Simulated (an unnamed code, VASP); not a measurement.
Two plane-wave programs on Si

```
Si
1.0
     0.00000    2.95877    2.46643
     2.95877    0.00000    2.46643
     2.95877    2.95877    0.00000
Si
2
Direct
  0.50000 0.50000 0.50000
  0.75000 0.75000 0.75000
```

Alike in both runs: task single point; functional LDA; k mesh 12 × 12 × 12; occupations gaussian, width 0.05 eV; no spin polarisation.

|  | VASP | unnamed code |
| --- | --- | --- |
| version | VASP 6.6.1 | unnamed code |
| potentials or method | VASP PAW LDA potentials, release 64 (Si) | scalar-relativistic, plane waves, PAW |
| plane-wave cutoff (eV) | 520 | 420 |
| valence electrons in the cell | 8 | 8 |

```tsv
	VASP	unnamed code	unnamed code less VASP
gap on the k mesh at the Fermi level (eV)	none	none	-
pressure (GPa)	-8.1	-8.1	-0.03
largest component of the traceless stress (GPa)	7.65	7.65	+0.002
```

A gap of «none» marks a metal or a gap that the smearing closes. The unnamed code warned: «pseudo_functional_mismatch».

How long it took:

|  | VASP | unnamed code |
| --- | --- | --- |
| wall time | not given | 1.1 s |
| run on | 1 core | 1 thread |
| processor | Intel Xeon Platinum 8559C (Emerald Rapids) | AMD EPYC 9R45 (Zen 5) |
| launch command | `mpirun -np 1 vasp_std > vasp.out` | `dft run input.yaml --threads 1 --pin off --max-ram 2048MiB --backend cpu --events-out ev --progress --plain --runs-dir out` |

Each run was timed once on a shared host, so it is rough. A run may also have computed things that aren't shown. The unnamed code was a development build.
